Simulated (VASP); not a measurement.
# LiMg (Pm-3m) in VASP: a series of runs

The runs below take LiMg through single point, relaxation of cell and atoms, with PBEsol, PBEsol+D3(BJ).

Program: VASP 6.6.1. These are calculated values, not measurements. Logs are shortened: lines on timing, memory, paths and dates and some standing lists are left out, and cuts for length are marked.

## (1) The cell of the first run

Symmetry: Pm-3m, No. 221, cubic system. The conventional cell has a = 3.415 Å, b = 3.415 Å, c = 3.415 Å, α = 90.00°, β = 90.00°, γ = 90.00°. Li (site symmetry m-3m) has 8 Mg at 2.96 Å and 6 Li at 3.42 Å within 3.9 Å. Mg (site symmetry m-3m) has 8 Li at 2.96 Å and 6 Mg at 3.42 Å within 3.9 Å.

## (2) Single point, PBEsol

The input, INCAR:

```
SYSTEM = LiMg
  PREC = Accurate
  ENCUT = 750
  EDIFF = 1E-6
  ISMEAR = -1
  SIGMA = 0.05
  LREAL = .False.
  LASPH = .True.
  NELM = 120
  ALGO = Normal
  ISIF = 2
  LWAVE = .False.
  LCHARG = .False.
  GGA = PS
  NBANDS = 10
  GGA_COMPAT = .False.
```

The input, KPOINTS:

```
Automatic mesh
0
Gamma
  9 9 9
  0 0 0
```

The input, POSCAR:

```
LiMg
1.0
    3.4153260000      0.0000000000      0.0000000000
    0.0000000000      3.4153260000      0.0000000000
    0.0000000000      0.0000000000      3.4153260000
Li Mg
1 1
Direct
    0.0000000000      0.0000000000      0.0000000000
    0.5000000000      0.5000000000      0.5000000000
```

Potentials or basis: VASP PAW PBE potentials, release 64 (Li_sv, Mg).

Launch:

```bash
cat potpaw_PBE.64/Li_sv/POTCAR potpaw_PBE.64/Mg/POTCAR > POTCAR
mpirun -np 1 vasp_std > vasp.out
```

OUTCAR:

```text
SYSTEM = LiMg
   PREC = Accurate
   ENCUT = 750
   EDIFF = 1E-6
   ISMEAR = -1
   LREAL = .False.
   LASPH = .True.
   NELM = 120
   ISIF = 2
   GGA = PS

 ion  position               nearest neighbor table
   1  0.000  0.000  0.000-   2 2.96   2 2.96   2 2.96   2 2.96   2 2.96   2 2.96   2 2.96   2 2.96

   2  0.500  0.500  0.500-   1 2.96   1 2.96   1 2.96   1 2.96   1 2.96   1 2.96   1 2.96   1 2.96

  LATTYP: Found a simple cubic cell.
 ALAT       =     3.4153260000

  Lattice vectors:

 A1 = (   3.4153260000,   0.0000000000,   0.0000000000)
 A2 = (   0.0000000000,   3.4153260000,   0.0000000000)
 A3 = (   0.0000000000,   0.0000000000,   3.4153260000)

Analysis of symmetry for initial positions (statically):
=====================================================================
 Subroutine PRICEL returns:
 Original cell was already a primitive cell.

 Routine SETGRP: Setting up the symmetry group for a
 simple cubic supercell.

 Subroutine GETGRP returns: Found 48 space group operations
 (whereof 48 operations were pure point group operations)
 out of a pool of 48 trial point group operations.

The static configuration has the point symmetry O_h .

Analysis of symmetry for dynamics (positions and initial velocities):
=====================================================================
 Subroutine PRICEL returns:
 Original cell was already a primitive cell.

 Routine SETGRP: Setting up the symmetry group for a
 simple cubic supercell.

 Subroutine GETGRP returns: Found 48 space group operations
 (whereof 48 operations were pure point group operations)
 out of a pool of 48 trial point group operations.

The dynamic configuration has the point symmetry O_h .

 Subroutine INISYM returns: Found 48 space group operations
 (whereof 48 operations are pure point group operations),
 and found     1 'primitive' translations

----------------------------------------------------------------------------------------

                                     Primitive cell

  volume of cell :      39.8379

  direct lattice vectors                    reciprocal lattice vectors
     3.415326000  0.000000000  0.000000000     0.292797818  0.000000000  0.000000000
     0.000000000  3.415326000  0.000000000     0.000000000  0.292797818  0.000000000
     0.000000000  0.000000000  3.415326000     0.000000000  0.000000000  0.292797818

  length of vectors
     3.415326000  3.415326000  3.415326000     0.292797818  0.292797818  0.292797818

  position of ions in fractional coordinates (direct lattice)
     0.000000000  0.000000000  0.000000000
[... 85 lines left out ...]
   ISYM   =      2    0-nonsym 1-usesym 2-fastsym
   POTIM  = 0.5000    time-step for ionic-motion
   TEBEG  =    0.0;   TEEND  =   0.0 temperature during run
   PSTRESS=    0.0 pullay stress
   NELECT =       5.0000    total number of electrons
   NUPDOWN=      -1.0000    fix difference up-down
   EMIN   =  10.00;   EMAX   =-10.00  energy-range for DOS
   EFERMI =   0.00;   METHOD = LEGACY
   ISMEAR =    -1;   SIGMA  =   0.05  broadening in eV -4-tet -1-fermi 0-gaus
   EFERMI_NEDOS =   21; number of points for ismear=-14 and -15
   IALGO  =     38    algorithm
   IMIX   =      4    mixing-type and parameters
     AMIX     =   0.40;   BMIX     =  1.00
     AMIX_MAG =   1.60;   BMIX_MAG =  1.00
  volume/ion in A,a.u.               =      19.92       134.42
  Fermi-wavevector in a.u.,A,eV,Ry     =   0.819658  1.548929  9.140927  0.671839
  Thomas-Fermi vector in A             =   1.930502
   LORBIT       =      0    0 simple, 1 ext, 2 COOP (PROOUT), +10 PAW based schemes
   GGA     = PS    functional components
   LHFCALC =     F    Hartree Fock is set to
   AEXX    =    0.0000 exact exchange contribution
   IVDW    =     0    specifies the selected vdW correction
   LEPSILON=     F    determine dielectric tensor
   LRPA    =     F    only Hartree local field effects (RPA)
 non-spin polarized calculation
  energy-cutoff  :      750.00
  volume of cell :       39.84
 maximum number of plane-waves:      1880
 NGX is ok and might be reduce to    32
   NGX = 15   NGY = 15   NGZ = 15

 number of electron       5.0000003 magnetization

 Free energy of the ion-electron system (eV)
  ---------------------------------------------------
  ext. energy  EPLUGINS =         0.00000000
  ---------------------------------------------------
  free energy    TOTEN  =        -3.80271760 eV

  energy without entropy =       -3.79280167  energy(sigma->0) =       -3.79775964

 E-fermi :   1.8606     XC(G=0):  -8.1039

 val. band max:        1.8580878163   @ k =   0.4444   0.4444   0.3333
 cond. band min:       1.9211603636   @ k =   0.3333   0.3333   0.0000
 fundamental gap:      0.0630725472
 Fermi energy:         1.8605941224

 k-point     1 :       0.0000    0.0000    0.0000
  band No.  band energies     occupation
      1     -43.6214      2.00000
      2      -3.7637      2.00000
      3       6.9381      0.00000
      4       6.9381      0.00000
      5       6.9381      0.00000
      6       7.7377      0.00000
      7       7.7377      0.00000
      8      13.5189      0.00000
      9      17.8530      0.00000
     10      17.8531      0.00000
[... 287 lines left out ...]
 k-point    24 :       0.4444    0.3333    0.1111
  band No.  band energies     occupation
      1     -43.6178      2.00000
      2      -0.2437      2.00000
      3       1.1654      2.00000
      4       4.0622      0.00000
      5       5.4441      0.00000
      6       9.1997      0.00000
      7      10.3504      0.00000
      8      12.6567      0.00000
      9      13.7110      0.00000
     10      15.1660      0.00000

 [... further k-points ...]

------------------------ aborting loop because EDIFF is reached ----------------------------------------

  FORCE on cell =-STRESS in cart. coord.  units (eV):
  Direction    XX          YY          ZZ          XY          YZ          ZX
  --------------------------------------------------------------------------------------
  -------------------------------------------------------------------------------------
  Total       -0.0070587     -0.0070587     -0.0070587     -0.0000000      0.0000000     -0.0000000
  in kB       -0.2838830     -0.2838830     -0.2838830     -0.0000000      0.0000000     -0.0000000
  external PRESSURE =      -0.2838830 kB  Pullay stress =       0.0000000 kB

 VOLUME and BASIS-vectors are now :
 -----------------------------------------------------------------------------
  energy-cutoff  :      750.00
  volume of cell :       39.84
      direct lattice vectors                 reciprocal lattice vectors
     3.415326000  0.000000000  0.000000000     0.292797818  0.000000000  0.000000000
     0.000000000  3.415326000  0.000000000     0.000000000  0.292797818  0.000000000
     0.000000000  0.000000000  3.415326000     0.000000000  0.000000000  0.292797818

 POSITION                                       TOTAL-FORCE (eV/Angst)
 -----------------------------------------------------------------------------------
      0.00000      0.00000      0.00000         0.000000      0.000000      0.000000
      1.70766      1.70766      1.70766         0.000000      0.000000      0.000000
 -----------------------------------------------------------------------------------
    total drift:                               -0.000000      0.000000      0.000000

  FREE ENERGIE OF THE ION-ELECTRON SYSTEM (eV)
  ---------------------------------------------------
  free  energy   TOTEN  =        -3.8027176023 eV

  energy  without entropy=       -3.7928016741  energy(sigma->0) =       -3.79775964
```

OSZICAR:

```text
N       E                     dE             d eps       ncg     rms          rms(c)
DAV:   1     0.318458122611E+01    0.31846E+01   -0.16345E+03   700   0.468E+02
DAV:   2    -0.346369888106E+01   -0.66483E+01   -0.64755E+01   930   0.690E+01
DAV:   3    -0.384031937921E+01   -0.37662E+00   -0.37019E+00   934   0.100E+01
DAV:   4    -0.385810420365E+01   -0.17785E-01   -0.17780E-01   926   0.229E+00
DAV:   5    -0.385856818133E+01   -0.46398E-03   -0.46397E-03   922   0.349E-01    0.935E-01
DAV:   6    -0.382534346461E+01    0.33225E-01   -0.96118E-03   866   0.320E-01    0.583E-01
DAV:   7    -0.380266352386E+01    0.22680E-01   -0.28283E-02   846   0.525E-01    0.379E-02
DAV:   8    -0.380271737786E+01   -0.53854E-04   -0.78220E-04   818   0.146E-01    0.122E-02
DAV:   9    -0.380271837833E+01   -0.10005E-05   -0.93293E-06  1016   0.195E-02    0.412E-03
DAV:  10    -0.380271760230E+01    0.77602E-06   -0.38407E-07   626   0.475E-03
   1 F= -.38027176E+01 E0= -.37977596E+01  d E =-.991593E-02
```

stdout:

```text
POSCAR found type information on POSCAR LiMg
 POSCAR found :  2 types and       2 ions
 scaLAPACK will be used
 -----------------------------------------------------------------------------
|                                                                             |
|                                                                             |
|     You enforced a specific xc type in the INCAR file but a different       |
|     I HOPE YOU KNOW WHAT YOU ARE DOING!                                     |
|                                                                             |
 -----------------------------------------------------------------------------

 LDA part: xc-table for (Slater+PW92), standard interpolation
 POSCAR, INCAR and KPOINTS ok, starting setup
 FFT: planning ... GRIDC
 FFT: planning ... GRID_SOFT
 FFT: planning ... GRID
 WAVECAR not read
 entering main loop
```

Run time: 13 s. Hardware: 1 thread of Intel Xeon 8481C, shared host; peak memory 0.18 GiB.

What came out:

| Property | Result |
| --- | --- |
| Free energy | -3.8027 eV |
| Pressure | 0.0 GPa |
| Band gap on the k mesh | zero (an odd number of electrons rules out a gap without spin polarisation) |

Levels at points of the mesh, in eV from the Fermi level:
```csv
k point,band 1,band 2,band 3,band 4,band 5,band 6,band 7
"(0.00, 0.00, 0.00)",-45.48,-5.62,5.08,5.08,5.08,5.88,5.88
```

Caveat: the PAW data sets were made with another functional, which shifts forces and pressure a little.

## (3) Relaxation of cell and atoms, PBEsol

The input, INCAR:

```
PREC     = Accurate       # precision mode
ENCUT    = 750            # plane-wave cutoff, eV
EDIFF    = 1E-7           # SCF threshold, eV
ISMEAR   = -1             # smearing method
SIGMA    = 0.05           # smearing width, eV
LREAL    = False          # projectors in reciprocal space
LASPH    = True           # aspherical terms in the spheres
NELM     = 120            # most SCF steps
ALGO     = Normal         # electronic algorithm
ISIF     = 3              # what is computed and relaxed
LWAVE    = False          # write WAVECAR
LCHARG   = False          # write CHGCAR
GGA      = PS             # functional
IBRION   = 2              # ionic algorithm
NSW      = 50             # ionic steps
EDIFFG   = -0.02          # ionic threshold
GGA_COMPAT= False        
NELMIN   = 4
```

The input, KPOINTS:

```
Automatic mesh
0
Gamma
  9 9 9
```

POSCAR is that of step 2.

Potentials or basis: VASP PAW PBE potentials, release 64 (Li_sv, Mg).

Launch:

```bash
cat potpaw_PBE.64/Li_sv/POTCAR potpaw_PBE.64/Mg/POTCAR > POTCAR
mpirun -np 1 vasp_std > vasp.out
```

Run time: 8.4 s. Hardware: 1 thread of Intel Xeon (Emerald Rapids), shared host; peak memory 0.18 GiB.

The run converged. Its results:

* Free energy: -3.8027 eV
* Pressure after relaxing: 0.0 GPa
* Band gap on the k mesh: zero (an odd number of electrons rules out a gap without spin polarisation)

Final structure:
```yaml
crystal:
  lattice:
    - [3.41533, 0.00000, 0.00000]
    - [0.00000, 3.41533, 0.00000]
    - [0.00000, 0.00000, 3.41533]
  atoms:
    - { symbol: Li, position: [0.00000, 0.00000, 0.00000] }
    - { symbol: Mg, position: [0.50000, 0.50000, 0.50000] }
```

Levels at points of the mesh, in eV from the Fermi level:
```csv
k point,band 1,band 2,band 3,band 4,band 5,band 6
"(0.00, 0.00, 0.00)",-45.48,-5.62,5.08,5.08,5.08,5.88
```

Caveat: the relaxation stopped at its first step, so nothing moved; the PAW data sets were made with another functional, which shifts forces and pressure a little.

## (4) Relaxation of cell and atoms, PBEsol+D3(BJ)

The input, INCAR:

```
SYSTEM = LiMg
PREC = Accurate
ENCUT = 750
EDIFF = 1E-7
ISMEAR = -1
SIGMA = 0.05
LREAL = .False.
LASPH = .True.
NELM = 120
ALGO = Normal
ISIF = 3
LWAVE = .False.
LCHARG = .False.
GGA = PS
IVDW = 12
IBRION = 2
NSW = 50
EDIFFG = -0.02
GGA_COMPAT = .False.
NELMIN = 4
```

The input, KPOINTS:

```
Automatic mesh
0
Gamma
  9 9 9
  0 0 0
```

POSCAR is that of step 3.

Launch:

```bash
cat potpaw_PBE.64/Li_sv/POTCAR potpaw_PBE.64/Mg/POTCAR > POTCAR
mpirun -np 1 vasp_std > vasp.out
```

It took 27 s on 1 thread of Intel Xeon 8481C, shared host; peak memory 0.2 GiB.

The run converged. Its results:

- Free energy: -4.2583 eV
- Relaxed volume: 18.62 Å³/atom
- Relaxed cell: a = 3.340 Å, b = 3.340 Å, c = 3.340 Å, α = 90.00°, β = 90.00°, γ = 90.00°
- Space group after relaxing (to 0.1 Å): Pm-3m (No. 221)
- Energy gained by relaxing: 8.4 meV/atom
- Ionic steps: 3
- Pressure after relaxing: -0.1 GPa
- Band gap on the k mesh: zero (an odd number of electrons rules out a gap without spin polarisation)
- Dispersion energy per atom: -0.235 eV

The path:
```
step  energy change (eV)  largest force (eV/Å)  pressure (GPa)  volume (Å³)
   1              0.0000                0.0000           -1.87        39.84
   2             -0.0121                0.0000           -1.04        38.51
   3             -0.0168                0.0000           -0.10        37.24
```

Final structure:
```
Li Mg
1.0
     3.33950    0.00000    0.00000
     0.00000    3.33950    0.00000
     0.00000    0.00000    3.33950
Li Mg
1 1
Direct
  0.00000 0.00000 0.00000
  0.50000 0.50000 0.50000
```

Levels at points of the mesh, in eV from the Fermi level:
```
           k point  band 1  band 2  band 3  band 4  band 5  band 6
(0.00, 0.00, 0.00)  -45.37   -5.81    5.33    5.33    5.33    6.04
```

Caveat: the PAW data sets were made with another functional, which shifts forces and pressure a little.

## (5) Overview

| task | level | cell | gap on the mesh (eV) | pressure (GPa) |
| --- | --- | --- | --- | --- |
| single point | PBEsol | as given | none | 0.0 |
| relaxation of cell and atoms | PBEsol | relaxed | none | 0.0 |
| relaxation of cell and atoms | PBEsol+D3(BJ) | relaxed | none | -0.1 |

Alike in all rows: potentials or basis VASP PAW PBE potentials, release 64 (Li_sv, Mg); no spin polarisation; k mesh 9 × 9 × 9; cutoff (eV) 750; smearing fermi-dirac 0.05 eV.

Caveats: the PAW data sets were made with another functional, which shifts forces and pressure a little; the relaxation stopped at its first step, so nothing moved (at least some runs).

Total energies depend on the potentials used, so only differences within one code and one set of settings carry meaning.

The gap in the log of VASP goes by the Fermi energy; the results here count the filled bands.